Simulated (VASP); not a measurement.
# TaCo3 (Pm-3m) in VASP: further runs

The runs below take TaCo3 through single point, with PBEsol.

Everything below comes from runs of VASP 6.6.1. Logs are shortened: lines on timing, memory, paths and dates and some standing lists are left out, and cuts for length are marked.

### 1 The undisturbed crystal

The structure is cubic, space group Pm-3m (No. 221). Conventional cell: a = 3.670 Å, b = 3.670 Å, c = 3.670 Å, α = 90.00°, β = 90.00°, γ = 90.00°. Ta (site symmetry m-3m) is surrounded by 12 Co at 2.60 Å. Co (site symmetry 4/mmm) has 4 Ta at 2.60 Å and 8 Co at 2.60 Å as nearest neighbours.

### 2 Single point, PBEsol, collinear spin, typed start (volume scaled by 0.94)

INCAR

```
SYSTEM = TaCo3
PREC = Accurate
ENCUT = 520
EDIFF = 1E-6
ISMEAR = -1
SIGMA = 0.05
LREAL = .FALSE.
LASPH = .TRUE.
NELM = 150
ALGO = Normal
ISIF = 2
LWAVE = .FALSE.
LCHARG = .FALSE.
ISPIN = 2
MAGMOM = 0 2 2 2
LORBIT = 11
LMAXMIX = 4
GGA = PS
NBANDS = 31
```

KPOINTS

```
regular mesh
0
G
  7 7 7
  0 0 0
```

POSCAR

```
TaCo3
1.0
    3.5950810190      0.0000000000      0.0000000000
    0.0000000000      3.5950810190      0.0000000000
    0.0000000000      0.0000000000      3.5950810190
Ta Co
1 3
Direct
    0.0000000000      0.0000000000      0.0000000000
    0.5000000000      0.5000000000      0.0000000000
    0.5000000000      0.0000000000      0.5000000000
    0.0000000000      0.5000000000      0.5000000000
```

Potentials or basis: VASP PAW PBE potentials, release 64 (Ta_pv, Co).

Run with:

```bash
> cat potpaw_PBE.64/Ta_pv/POTCAR potpaw_PBE.64/Co/POTCAR > POTCAR
> mpirun -np 1 vasp_std > vasp.out
```

OUTCAR:

```text
SYSTEM = TaCo3
   PREC = Accurate
   ENCUT = 520
   EDIFF = 1E-6
   ISMEAR = -1
   LREAL = .FALSE.
   LASPH = .TRUE.
   NELM = 150
   ISIF = 2
   ISPIN = 2
   LORBIT = 11
   GGA = PS

 ion  position               nearest neighbor table
   1  0.000  0.000  0.000-   2 2.54   3 2.54   4 2.54   3 2.54   4 2.54   2 2.54   4 2.54   4 2.54
                             2 2.54   3 2.54   3 2.54   2 2.54
   2  0.500  0.500  0.000-   1 2.54   3 2.54   4 2.54   3 2.54   4 2.54   1 2.54   3 2.54   3 2.54
                             1 2.54   4 2.54   4 2.54   1 2.54
   3  0.500  0.000  0.500-   1 2.54   2 2.54   4 2.54   1 2.54   2 2.54   2 2.54   4 2.54   2 2.54
                             1 2.54   4 2.54   1 2.54   4 2.54
   4  0.000  0.500  0.500-   1 2.54   2 2.54   3 2.54   1 2.54   2 2.54   1 2.54   3 2.54   1 2.54
                             2 2.54   3 2.54   2 2.54   3 2.54

  LATTYP: Found a simple cubic cell.
 ALAT       =     3.5950810190

  Lattice vectors:

 A1 = (   3.5950810190,   0.0000000000,   0.0000000000)
 A2 = (   0.0000000000,   3.5950810190,   0.0000000000)
 A3 = (   0.0000000000,   0.0000000000,   3.5950810190)

Analysis of symmetry for initial positions (statically):
=====================================================================
 Subroutine PRICEL returns:
 Original cell was already a primitive cell.

 Routine SETGRP: Setting up the symmetry group for a
 simple cubic supercell.

 Subroutine GETGRP returns: Found 48 space group operations
 (whereof 48 operations were pure point group operations)
 out of a pool of 48 trial point group operations.

The static configuration has the point symmetry O_h .

Analysis of symmetry for dynamics (positions and initial velocities):
=====================================================================
 Subroutine PRICEL returns:
 Original cell was already a primitive cell.

 Routine SETGRP: Setting up the symmetry group for a
 simple cubic supercell.

 Subroutine GETGRP returns: Found 48 space group operations
 (whereof 48 operations were pure point group operations)
 out of a pool of 48 trial point group operations.

The dynamic configuration has the point symmetry O_h .

Analysis of structural, dynamic, and magnetic symmetry:
=====================================================================
 Subroutine PRICEL returns:
 Original cell was already a primitive cell.

 Routine SETGRP: Setting up the symmetry group for a
 simple cubic supercell.

 Subroutine GETGRP returns: Found 48 space group operations
 (whereof 48 operations were pure point group operations)
 out of a pool of 48 trial point group operations.

The overall configuration has the point symmetry O_h .

 Subroutine INISYM returns: Found 48 space group operations
 (whereof 48 operations are pure point group operations),
 and found     1 'primitive' translations

----------------------------------------------------------------------------------------

                                     Primitive cell

  volume of cell :      46.4650

  direct lattice vectors                    reciprocal lattice vectors
     3.595081019  0.000000000  0.000000000     0.278157848  0.000000000  0.000000000
     0.000000000  3.595081019  0.000000000     0.000000000  0.278157848  0.000000000
     0.000000000  0.000000000  3.595081019     0.000000000  0.000000000  0.278157848

  length of vectors
     3.595081019  3.595081019  3.595081019     0.278157848  0.278157848  0.278157848

  position of ions in fractional coordinates (direct lattice)
     0.000000000  0.000000000  0.000000000
     0.500000000  0.500000000  0.000000000
     0.500000000  0.000000000  0.500000000
     0.000000000  0.500000000  0.500000000

  ion indices of the primitive-cell ions
   primitive index   ion index
                 1           1
                 2           2
                 3           3
                 4           4

----------------------------------------------------------------------------------------

 KPOINTS: regular mesh

Automatic generation of k-mesh.
 Grid dimensions read from file:
 generate k-points for:    7    7    7

 Generating k-lattice:

  Cartesian coordinates                     Fractional coordinates (reciprocal lattice)
     0.039736835  0.000000000  0.000000000     0.142857143  0.000000000  0.000000000
     0.000000000  0.039736835  0.000000000     0.000000000  0.142857143  0.000000000
     0.000000000  0.000000000  0.039736835     0.000000000  0.000000000  0.142857143

  Length of vectors
     0.039736835  0.039736835  0.039736835

  Shift w.r.t. Gamma in fractional coordinates (k-lattice)
     0.000000000  0.000000000  0.000000000

 Subroutine IBZKPT returns following result:
 ===========================================

 Found     20 irreducible k-points:

 Following reciprocal coordinates:
            Coordinates               Weight
  0.000000  0.000000  0.000000      1.000000
  0.142857  0.000000  0.000000      6.000000
  0.285714  0.000000  0.000000      6.000000
  0.428571  0.000000  0.000000      6.000000
  0.142857  0.142857  0.000000     12.000000
  0.285714  0.142857  0.000000     24.000000
[... 12 lines left out ...]
  0.428571  0.428571  0.285714     24.000000
  0.428571  0.428571  0.428571      8.000000
   k-points           NKPTS =     20   k-points in BZ     NKDIM =     20   number of bands    NBANDS=     31
   number of dos      NEDOS =    301   number of ions     NIONS =      4
   total plane-waves  NPLWV =  21952
   dimension x,y,z NGX =    28 NGY =   28 NGZ =   28
   dimension x,y,z NGXF=    56 NGYF=   56 NGZF=   56
   ions per type =               1   3
   NGX,Y,Z   is equivalent  to a cutoff of  12.95, 12.95, 12.95 a.u.
   NGXF,Y,Z  is equivalent  to a cutoff of  25.90, 25.90, 25.90 a.u.
 SYSTEM =  TaCo3
   PREC   = accura    normal or accurate (medium, high low for compatibility)
   ISTART =      0    job   : 0-new  1-cont  2-samecut
   ICHARG =      2    charge: 1-file 2-atom 10-const
   ISPIN  =      2    spin polarized calculation?
   LNONCOLLINEAR =      F non collinear calculations
   LSORBIT =      F    spin-orbit coupling
   LASPH  =      T    aspherical Exc in radial PAW
   ENCUT  =  520.0 eV  38.22 Ry    6.18 a.u.   6.68  6.68  6.68*2*pi/ulx,y,z
   NELM   =    150;   NELMIN=  2; NELMDL= -5     # of ELM steps
   EDIFF  = 0.1E-05   stopping-criterion for ELM
   LREAL  =      F    real-space projection
   EDIFFG = 0.1E-04   stopping-criterion for IOM
   NSW    =      0    number of steps for IOM
   IBRION =     -1    ionic relax: 0-MD 1-quasi-New 2-CG
   NFREE  =      0    steps in history (QN), initial steepest desc. (CG)
   ISIF   =      2    stress and relaxation
   ISYM   =      2    0-nonsym 1-usesym 2-fastsym
   POTIM  = 0.5000    time-step for ionic-motion
   TEBEG  =    0.0;   TEEND  =   0.0 temperature during run
   PSTRESS=    0.0 pullay stress
   NELECT =      38.0000    total number of electrons
   NUPDOWN=      -1.0000    fix difference up-down
   EMIN   =  10.00;   EMAX   =-10.00  energy-range for DOS
   EFERMI =   0.00;   METHOD = LEGACY
   ISMEAR =    -1;   SIGMA  =   0.05  broadening in eV -4-tet -1-fermi 0-gaus
   EFERMI_NEDOS =   21; number of points for ismear=-14 and -15
   IALGO  =     38    algorithm
   IMIX   =      4    mixing-type and parameters
     AMIX     =   0.40;   BMIX     =  1.00
     AMIX_MAG =   1.60;   BMIX_MAG =  1.00
  volume/ion in A,a.u.               =      11.62        78.39
  Fermi-wavevector in a.u.,A,eV,Ry     =   1.530949  2.893074 31.889395  2.343804
  Thomas-Fermi vector in A             =   2.638361
   LORBIT       =     11    0 simple, 1 ext, 2 COOP (PROOUT), +10 PAW based schemes
   GGA     = PS    functional components
   LHFCALC =     F    Hartree Fock is set to
   AEXX    =    0.0000 exact exchange contribution
   IVDW    =     0    specifies the selected vdW correction
   LEPSILON=     F    determine dielectric tensor
   LRPA    =     F    only Hartree local field effects (RPA)
 spin polarized calculation
  energy-cutoff  :      520.00
  volume of cell :       46.47
 maximum number of plane-waves:      1273
 NGX is ok and might be reduce to    28
   NGX = 13   NGY = 13   NGZ = 13

 number of electron      38.0000041 magnetization       0.0010103

 Free energy of the ion-electron system (eV)
  ---------------------------------------------------
  ext. energy  EPLUGINS =         0.00000000
  ---------------------------------------------------
  free energy    TOTEN  =       -36.88221910 eV

  energy without entropy =      -36.85167650  energy(sigma->0) =      -36.86694780

 E-fermi :   9.3703     XC(G=0): -13.7650

 val. band max:        9.3417798747   @ k =   0.2857   0.0000   0.0000
 cond. band min:       9.4019901162   @ k =   0.2857   0.2857   0.0000
 fundamental gap:      0.0602102416
 Fermi energy:         9.3703389704

 spin component 1

 k-point     1 :       0.0000    0.0000    0.0000
  band No.  band energies     occupation
      1     -24.7707      1.00000
      2     -24.7707      1.00000
      3     -24.7707      1.00000
      4       0.4118      1.00000
      5       4.0301      1.00000
      6       4.0301      1.00000
[... 669 lines left out ...]
     30      20.2907      0.00000
     31      20.6653      0.00000
 Fermi energy:         9.3703389704

 spin component 2

 k-point     1 :       0.0000    0.0000    0.0000
  band No.  band energies     occupation
      1     -24.7709      1.00000
      2     -24.7709      1.00000
      3     -24.7709      1.00000
      4       0.4118      1.00000
      5       4.0302      1.00000
      6       4.0302      1.00000
[... 669 lines left out ...]
     30      20.2908      0.00000
     31      20.6653      0.00000

------------------------ aborting loop because EDIFF is reached ----------------------------------------

  FORCE on cell =-STRESS in cart. coord.  units (eV):
  Direction    XX          YY          ZZ          XY          YZ          ZX
  --------------------------------------------------------------------------------------
  -------------------------------------------------------------------------------------
  Total       -0.4835884     -0.4835884     -0.4835884     -0.0000000      0.0000000     -0.0000000
  in kB      -16.6747908    -16.6747908    -16.6747908     -0.0000000      0.0000000     -0.0000000
  external PRESSURE =     -16.6747908 kB  Pullay stress =       0.0000000 kB

 VOLUME and BASIS-vectors are now :
 -----------------------------------------------------------------------------
  energy-cutoff  :      520.00
  volume of cell :       46.47
      direct lattice vectors                 reciprocal lattice vectors
     3.595081019  0.000000000  0.000000000     0.278157848  0.000000000  0.000000000
     0.000000000  3.595081019  0.000000000     0.000000000  0.278157848  0.000000000
     0.000000000  0.000000000  3.595081019     0.000000000  0.000000000  0.278157848

 POSITION                                       TOTAL-FORCE (eV/Angst)
 -----------------------------------------------------------------------------------
      0.00000      0.00000      0.00000         0.000000      0.000000      0.000000
      1.79754      1.79754      0.00000         0.000000      0.000000      0.000000
      1.79754      0.00000      1.79754         0.000000      0.000000      0.000000
      0.00000      1.79754      1.79754         0.000000      0.000000      0.000000
 -----------------------------------------------------------------------------------
    total drift:                                0.000000      0.000000      0.000000

  FREE ENERGIE OF THE ION-ELECTRON SYSTEM (eV)
  ---------------------------------------------------
  free  energy   TOTEN  =       -36.8822190992 eV

  energy  without entropy=      -36.8516765006  energy(sigma->0) =      -36.86694780

 total charge

# of ion       s       p       d       tot
------------------------------------------
    1        0.419   6.229   2.379   9.027
    2        0.518   0.567   7.383   8.468
    3        0.518   0.567   7.383   8.468
    4        0.518   0.567   7.383   8.468
--------------------------------------------------
tot          1.973   7.931  24.528  34.432

 magnetization (x)

# of ion       s       p       d       tot
------------------------------------------
    1       -0.000  -0.000  -0.000  -0.000
    2       -0.000  -0.000   0.000   0.000
    3       -0.000  -0.000   0.000   0.000
    4       -0.000  -0.000   0.000   0.000
--------------------------------------------------
tot         -0.000  -0.000   0.001   0.001
```

Wall time 47 s (1 thread of AMD EPYC 9R45 (Zen 5), shared host); peak memory 0.17 GiB.

What came out:

* Free energy: -36.8822 eV
* Pressure: -1.7 GPa
* Band gap on the k mesh: none (metal or under the smearing width)
* Net moment: 0.00 μB per cell
* Valence electrons inside the program's atomic spheres: Ta 9.03; Co 8.47

Caveat: the starting moments collapsed, and a magnetic state may lie lower; the PAW data sets were made with another functional, which shifts forces and pressure a little. The run has no spin-orbit coupling, so splittings on Ta are missing.

[end of part 1 of 2]
